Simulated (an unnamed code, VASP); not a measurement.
# Cross-check of ZrSiTe between VASP and the unnamed code, part 2 of 2

Aim: how closely do two programs agree when they are given the same cell, functional and k mesh? The structure shown is the end of the unnamed-code relaxation below.

VASP 6.6.1 and the unnamed code.

So far. Step 3 (VASP: single point, LDA): The run ends at a pressure of -3.05 GPa, with forces up to 0.020 eV/Å.

## (5) the unnamed code: relaxation, PBEsol

Level of this step: the unnamed code beside VASP: Kohn-Sham DFT, plane waves, PBEsol (unnamed code).

This run makes the geometry at which the two programs are then compared. The cell compared in this pair holds 125.18 Å³, against 130.17 Å³ for the pair before.

The structure compared here is the end of the unnamed-code relaxation.

Contents of input.yaml:

```yaml
crystal:
  lattice:
    - [3.69, 0.0, 0.0]
    - [0.0, 3.69, 0.0]
    - [0.0, 0.0, 9.56]
  atoms:
    - { symbol: Zr, position: [0.0, 0.5, 0.23] }
    - { symbol: Zr, position: [0.5, 0.0, 0.77] }
    - { symbol: Si, position: [0.0, 0.0, 0.0] }
    - { symbol: Si, position: [0.5, 0.5, 0.0] }
    - { symbol: Te, position: [0.0, 0.5, 0.64] }
    - { symbol: Te, position: [0.5, 0.0, 0.36] }
hamiltonian:
  xc: pbesol
kpoints:
  mp_grid: { grid: [10, 10, 4] }
scf:
  occupations: { method: fermi_dirac, width: 0.05 }
  convergence: { dr2_threshold: 1.0e-09 }
relax:
  max_steps: 40
  cell: {}
  f_tol: 0.005
```

On the command line:

```console
$ dft run input.yaml --threads 2 --pin off --max-ram 4096MiB --backend cpu --events-out ev --progress --plain --runs-dir out
```

Numbers of over 12 decimals in the logs are rounded to 6 here.

Log:

```text
[...]
cell:  # Å, volume = 125.1850 Å³
    - [3.689428, 0, 0.0]
    - [0, 3.689428, 0.0]
    - [0.0, 0.0, 9.196744]
  atoms:
    - { symbol: Zr, position: [0, 0.5, 0.229392] }
    - { symbol: Zr, position: [0.5, 0, 0.770608] }
    - { symbol: Si, position: [0, 0, 0] }
    - { symbol: Si, position: [0.5, 0.5, 0] }
    - { symbol: Te, position: [0, 0.5, 0.634456] }
    - { symbol: Te, position: [0.5, 0, 0.365544] }
[key lines of the parts left out:]
SCF converged after 4 iterations
Free energy (F): -23308.588037 eV
Fermi energy:    12.826869 eV
P = ⅓ Tr σ = 0.0012 GPa (0.012 kbar)
```

The job ended after 52 s (2 threads of Arm Neoverse V2, shared host; peak memory 0.57 GiB).

## (6) VASP: single point, PBEsol

The same cell, functional, mesh and smearing now go to VASP, with its own data sets and cutoff.

Contents of INCAR:

```
SYSTEM = ZrSiTe
PREC = Accurate
ENCUT = 400
EDIFF = 1E-06
NELM = 100
ISMEAR = -1
SIGMA = 0.05
LREAL = .FALSE.
ALGO = Normal
GGA = PS
NBANDS = 28
LORBIT = 11
LWAVE = .FALSE.
LCHARG = .FALSE.
KPAR = 2
ISIF = 2
```

Contents of POSCAR:

```
ZrSiTe
1.0
    3.6894281382      0.0000000000      0.0000000000
    0.0000000000      3.6894281382      0.0000000000
    0.0000000000      0.0000000000      9.1967437485
Zr Si Te
2 2 2
Direct
    0.0000000000      0.5000000000      0.2293921951
    0.5000000000      0.0000000000      0.7706078049
    0.0000000000      0.0000000000      0.0000000000
    0.5000000000      0.5000000000      0.0000000000
    0.0000000000      0.5000000000      0.6344564006
    0.5000000000      0.0000000000      0.3655435994
```

Contents of KPOINTS:

```
Automatic mesh
0
Gamma
10 10 4
0 0 0
```

The projector-augmented-wave data sets are Zr_sv, Si and Te (PBE family, release 64).

On the command line:

```console
$ mpirun -np 2 vasp_std
```

Log:

```text
[banner, memory and clock lines left out]
running    2 mpi-ranks, on    1 nodes
[...]
|                                                                             |
|               ----> ADVICE to this user running VASP <----                  |
|                                                                             |
|     You enforced a specific xc type in the INCAR file but a different       |
|     [... a line on the potential file left out ...]
|     I HOPE YOU KNOW WHAT YOU ARE DOING!                                     |
|                                                                             |

 LDA part: xc-table for (Slater+PW92), standard interpolation
 POSCAR, INCAR and KPOINTS ok, starting setup
[...]
entering main loop
       N       E                     dE             d eps       ncg     rms          rms(c)
DAV:   1     0.273345870959E+03    0.27335E+03   -0.18192E+04  3536   0.116E+03
DAV:   2    -0.209140271365E+02   -0.29426E+03   -0.28846E+03  4304   0.316E+02
DAV:   3    -0.427214717679E+02   -0.21807E+02   -0.21598E+02  5900   0.679E+01
DAV:   4    -0.441504054046E+02   -0.14289E+01   -0.14265E+01  5064   0.165E+01
[...]
DAV:  11    -0.420011624386E+02    0.12822E-03   -0.53517E-04  4380   0.129E-01    0.314E-02
DAV:  12    -0.420011616450E+02    0.79361E-06   -0.49255E-05  5276   0.317E-02    0.155E-02
DAV:  13    -0.420011624656E+02   -0.82055E-06   -0.47198E-06  3876   0.102E-02
   1 F= -.42001162E+02 E0= -.41998152E+02  d E =-.602114E-02
```

Parts of OUTCAR (step 6):

```text
  Total        0.0653501      0.0653501      0.0191087      0.0000000      0.0000000      0.0000000
  in kB        0.8363823      0.8363823      0.2445626      0.0000000      0.0000000      0.0000000
  external PRESSURE =       0.6391091 kB  Pullay stress =       0.0000000 kB

 POSITION                                       TOTAL-FORCE (eV/Angst)
 -----------------------------------------------------------------------------------
      0.00000      1.84471      2.10966         0.000000      0.000000      0.001375
      1.84471      0.00000      7.08708         0.000000      0.000000     -0.001375
      0.00000      0.00000      0.00000         0.000000      0.000000      0.000000
      1.84471      1.84471      0.00000         0.000000     -0.000000      0.000000
      0.00000      1.84471      5.83493         0.000000      0.000000     -0.019540
      1.84471      0.00000      3.36181         0.000000      0.000000      0.019540
 -----------------------------------------------------------------------------------
    total drift:                                0.000000      0.000000     -0.000000

  FREE ENERGIE OF THE ION-ELECTRON SYSTEM (eV)
  ---------------------------------------------------
  free  energy   TOTEN  =       -42.0011624656 eV

  energy  without entropy=      -41.9951413299  energy(sigma->0) =      -41.99815190

[... 1 part as in an earlier step ...]

[... 2 further parts left out ...]
[key lines of the parts left out:]
E-fermi :   9.3356
```

The run ends at a pressure of 0.06 GPa, with forces up to 0.020 eV/Å.

## (7) Comparison

What differs besides the data sets and the points named for the pairs above, as far as they apply: the unnamed code makes its cores anew for this functional, VASP keeps those of its PBE data sets; VASP leaves aspherical gradient terms in its spheres out (LASPH is not set), the unnamed code keeps them; the unnamed code's pressure holds a Pulay correction, VASP's none. Total energies have different zeros and are not compared.

Compared:

| quantity | unnamed code | VASP | difference |
| --- | --- | --- | --- |
| pressure (GPa) | 0.00 | 0.06 | -0.06 |

At this near-relaxed geometry the largest component of a force difference is 17 meV/Å.

## (8) Further runs

Further runs change the set-up of one program: the unnamed code's method, potentials or start, or VASP's data sets, cutoff or form of LDA. The table gives the unnamed code less VASP for each quantity, since a change that brings one quantity closer may part another.

| run | r.m.s. force difference (meV/Å) | pressure (GPa) |
| --- | --- | --- |
| as above | 5.8 | -0.063 |
| VASP with the data sets Zr_sv_GW, Si_GW and Te_GW and a cutoff of 560 eV | 5.1 | 0.16 |

## (9) Summary of results

```yaml
r_m_s_force_difference_single_point_lda: 7.2 meV/Å
difference_in_pressure_single_point_pbesol: -0.063 GPa
```

What this shows: The r.m.s. force difference is 7.2 meV/Å (single point, LDA), within the 12 meV/Å picked in this series as the mark of a large difference. Single point, PBEsol, VASP with the data sets Zr_sv_GW, Si_GW and Te_GW and a cutoff of 560 eV: the difference in pressure goes from -0.063 to 0.16 GPa. Such differences can come from data sets, numerical settings and the points named under the comparisons, not from the functional's error against experiment.

[Lines on the potential files, build, host, timing and source positions are cut from VASP's logs without a mark.]

[Logs are printed without paths, hosts, clocks, repeated set-up lines and the standing remarks that a program may print on its own settings, such as how far it seeks lower states.]

[Hosts, paths, dates, database ids (printed as entryN), source tags and the programs' standing remarks are cut or masked in the printed files.]
